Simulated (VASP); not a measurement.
# LaBPd3 (Pm-3m) in VASP: electric field gradients with PBE

Aim: the electric field gradients of LaBPd3 with PBE.

Everything below comes from runs of VASP 6.6.1. Logs are shortened: lines on timing, memory, paths and dates and some standing lists are left out, and cuts for length are marked.

**1. The crystal as given**

Symmetry: Pm-3m, No. 221, cubic system. The conventional cell has a = 4.229 Å, b = 4.229 Å, c = 4.229 Å, α = 90.00°, β = 90.00°, γ = 90.00°. La (site symmetry m-3m) is surrounded by 12 Pd at 2.99 Å. B (site symmetry m-3m) has 6 Pd at 2.11 Å as nearest neighbours. Pd (site symmetry 4/mmm) has 2 B at 2.11 Å as nearest neighbours.

**2. Electric field gradients, PBE**

INCAR reads:

```
SYSTEM = LaBPd3
  ALGO = Normal
  EDIFF = 1E-8
  ENCUT = 520
  GGA = PE
  ISIF = 2
  ISMEAR = -1
  LASPH = .True.
  LCHARG = .False.
  LEFG = .True.
  LREAL = .False.
  LWAVE = .False.
  NBANDS = 30
  NELM = 100
  PREC = Accurate
  SIGMA = 0.05
```

KPOINTS reads:

```
k-points
0
Gamma
  7 7 7
  0 0 0
```

POSCAR reads:

```
LaBPd3
1.0
    4.2290000000      0.0000000000      0.0000000000
    0.0000000000      4.2290000000      0.0000000000
    0.0000000000      0.0000000000      4.2290000000
La B Pd
1 1 3
Direct
    0.0000000000      0.0000000000      0.0000000000
    0.5000000000      0.5000000000      0.5000000000
    0.0000000000      0.5000000000      0.5000000000
    0.5000000000      0.0000000000      0.5000000000
    0.5000000000      0.5000000000      0.0000000000
```

Potentials or basis: VASP PAW PBE potentials, release 64 (La, B, Pd).

Started as:

```
$ cat potpaw_PBE.64/La/POTCAR potpaw_PBE.64/B/POTCAR potpaw_PBE.64/Pd/POTCAR > POTCAR
$ mpirun -np 1 vasp_std > vasp.out
```

OUTCAR:

```text
SYSTEM = LaBPd3
   EDIFF = 1E-8
   ENCUT = 520
   GGA = PE
   ISIF = 2
   ISMEAR = -1
   LASPH = .True.
   LREAL = .False.
   NELM = 100
   PREC = Accurate

 ion  position               nearest neighbor table
   1  0.000  0.000  0.000-   3 2.99   4 2.99   5 2.99   3 2.99   4 2.99   3 2.99   5 2.99   3 2.99
                             4 2.99   5 2.99   4 2.99   5 2.99
   2  0.500  0.500  0.500-   3 2.11   4 2.11   5 2.11   5 2.11   4 2.11   3 2.11
   3  0.000  0.500  0.500-   2 2.11   2 2.11   4 2.99   5 2.99   1 2.99   5 2.99   1 2.99   4 2.99
                             1 2.99   1 2.99   4 2.99   5 2.99   5 2.99   4 2.99
   4  0.500  0.000  0.500-   2 2.11   2 2.11   3 2.99   5 2.99   1 2.99   5 2.99   1 2.99   3 2.99
                             5 2.99   5 2.99   1 2.99   3 2.99   1 2.99   3 2.99
   5  0.500  0.500  0.000-   2 2.11   2 2.11   3 2.99   4 2.99   1 2.99   3 2.99   4 2.99   1 2.99
                             4 2.99   4 2.99   1 2.99   3 2.99   3 2.99   1 2.99

  LATTYP: Found a simple cubic cell.
 ALAT       =     4.2290000000

  Lattice vectors:

 A1 = (   4.2290000000,   0.0000000000,   0.0000000000)
 A2 = (   0.0000000000,   4.2290000000,   0.0000000000)
 A3 = (   0.0000000000,   0.0000000000,   4.2290000000)

Analysis of symmetry for initial positions (statically):
=====================================================================
 Subroutine PRICEL returns:
 Original cell was already a primitive cell.

 Routine SETGRP: Setting up the symmetry group for a
 simple cubic supercell.

 Subroutine GETGRP returns: Found 48 space group operations
 (whereof 48 operations were pure point group operations)
 out of a pool of 48 trial point group operations.

The static configuration has the point symmetry O_h .

Analysis of symmetry for dynamics (positions and initial velocities):
=====================================================================
 Subroutine PRICEL returns:
 Original cell was already a primitive cell.

 Routine SETGRP: Setting up the symmetry group for a
 simple cubic supercell.

 Subroutine GETGRP returns: Found 48 space group operations
 (whereof 48 operations were pure point group operations)
 out of a pool of 48 trial point group operations.

The dynamic configuration has the point symmetry O_h .

[... 150 lines left out ...]
 val. band max:       11.3393061326   @ k =   0.2857   0.1429   0.1429
 cond. band min:      11.4745061861   @ k =   0.4286   0.2857   0.2857
 fundamental gap:      0.1352000535
 Fermi energy:        11.3984942359

 k-point     1 :       0.0000    0.0000    0.0000
  band No.  band energies     occupation
      1     -21.1357      2.00000
      2      -4.9627      2.00000
      3      -4.9627      2.00000
      4      -4.9627      2.00000
      5       0.6468      2.00000
      6       5.5980      2.00000
[... 649 lines left out ...]
     29      13.8554      0.00000
     30      13.8554      0.00000

------------------------ aborting loop because EDIFF is reached ----------------------------------------

  FORCE on cell =-STRESS in cart. coord.  units (eV):
  Direction    XX          YY          ZZ          XY          YZ          ZX
  --------------------------------------------------------------------------------------
  -------------------------------------------------------------------------------------
  Total       10.2278480     10.2278480     10.2278480     -0.0000000      0.0000000     -0.0000000
  in kB      216.6615238    216.6615238    216.6615238     -0.0000000      0.0000000     -0.0000000
  external PRESSURE =     216.6615238 kB  Pullay stress =       0.0000000 kB

 VOLUME and BASIS-vectors are now :
 -----------------------------------------------------------------------------
  energy-cutoff  :      520.00
  volume of cell :       75.63
      direct lattice vectors                 reciprocal lattice vectors
     4.229000000  0.000000000  0.000000000     0.236462521  0.000000000  0.000000000
     0.000000000  4.229000000  0.000000000     0.000000000  0.236462521  0.000000000
     0.000000000  0.000000000  4.229000000     0.000000000  0.000000000  0.236462521

 POSITION                                       TOTAL-FORCE (eV/Angst)
 -----------------------------------------------------------------------------------
      0.00000      0.00000      0.00000         0.000000      0.000000      0.000000
      2.11450      2.11450      2.11450         0.000000      0.000000      0.000000
      0.00000      2.11450      2.11450         0.000000      0.000000      0.000000
      2.11450      0.00000      2.11450         0.000000      0.000000      0.000000
      2.11450      2.11450      0.00000         0.000000      0.000000      0.000000
 -----------------------------------------------------------------------------------
    total drift:                                0.000000     -0.000000     -0.000000

  FREE ENERGIE OF THE ION-ELECTRON SYSTEM (eV)
  ---------------------------------------------------
  free  energy   TOTEN  =       -29.4125150084 eV

  energy  without entropy=      -29.3811274275  energy(sigma->0) =      -29.39682122

 Electric field gradients (V/A^2)
---------------------------------------------------------------------
 ion       V_xx      V_yy      V_zz      V_xy      V_xz      V_yz
---------------------------------------------------------------------
   1       0.000     0.000     0.000    -0.000     0.000    -0.000
   2      -0.000    -0.000    -0.000     0.000    -0.000     0.000
   3    -157.655    78.827    78.827    -0.000     0.000     0.000
   4      78.827  -157.655    78.827     0.000     0.000    -0.000
   5      78.827    78.827  -157.655    -0.000     0.000     0.000
---------------------------------------------------------------------

 Electric field gradients after diagonalization (V/A^2)
 (convention: |V_zz| > |V_xx| > |V_yy|)
----------------------------------------------------------------------
 ion       V_xx      V_yy      V_zz     asymmetry (V_yy - V_xx)/ V_zz
----------------------------------------------------------------------
   1       0.000     0.000     0.000      -0.236
   2      -0.000    -0.000    -0.000      -0.171
   3      78.827    78.827  -157.655       0.000
   4      78.827    78.827  -157.655       0.000
   5      78.827    78.827  -157.655       0.000
----------------------------------------------------------------------

           NMR quadrupolar parameters

 Cq : quadrupolar parameter    Cq=e*Q*V_zz/h
 eta: asymmetry parameters     (V_yy - V_xx)/ V_zz
 Q  : nuclear electric quadrupole moment in mb (millibarn)
----------------------------------------------------------------------
 ion       Cq(MHz)       eta       Q (mb)
----------------------------------------------------------------------
   1       0.000      -0.236       1.000
   2      -0.000      -0.171       1.000
   3      -0.381       0.000       1.000
   4      -0.381       0.000       1.000
   5      -0.381       0.000       1.000
----------------------------------------------------------------------
```

OSZICAR:

```text
N       E                     dE             d eps       ncg     rms          rms(c)
DAV:   1     0.348673579773E+03    0.34867E+03   -0.18858E+04  1312   0.215E+03
DAV:   2     0.224095698190E+02   -0.32626E+03   -0.29443E+03  1356   0.363E+02
DAV:   3    -0.284595436859E+02   -0.50869E+02   -0.46593E+02  1680   0.127E+02
[... 11 lines left out ...]
DAV:  15    -0.294125151593E+02   -0.97055E-06   -0.41002E-06  1852   0.193E-02    0.364E-03
DAV:  16    -0.294125150655E+02    0.93895E-07   -0.25589E-07  1808   0.373E-03    0.109E-03
DAV:  17    -0.294125150442E+02    0.21298E-07   -0.41987E-08  1770   0.190E-03    0.435E-04
DAV:  18    -0.294125150111E+02    0.33073E-07   -0.50117E-09  1020   0.654E-04    0.113E-04
DAV:  19    -0.294125150084E+02    0.26544E-08   -0.16238E-09   918   0.441E-04
   1 F= -.29412515E+02 E0= -.29396821E+02  d E =-.313876E-01
```

It took 56 s on 1 thread of Intel Xeon Platinum 8259CL at 2.50GHz (Skylake/Cascade Lake), shared host; peak memory 0.21 GiB.

Results:

* Free energy: -29.4125 eV
* Pressure: 21.7 GPa
* Band gap on the k mesh: none (metal or under the smearing width)

Levels at points of the mesh, in eV from the Fermi level:
```
           k point  band 19  band 20  band 21  band 22  band 23  band 24  band 25  band 26
(0.00, 0.00, 0.00)    -1.91    -1.91    -1.62    -1.62    -1.62     1.89     1.89     2.14
```

Electric field gradients, principal values (V/Å²):
```csv
atom,Vxx,Vyy,Vzz
1 La,0.000,0.000,0.000
2 B,0.000,0.000,0.000
3 Pd,78.827,78.827,-157.655
4 Pd,78.827,78.827,-157.655
5 Pd,78.827,78.827,-157.655
```

Caveat: so large a pressure means that the cell lies far from this level's equilibrium, or that cutoff or potentials fall short. The run has no spin-orbit coupling, so splittings on La are missing.
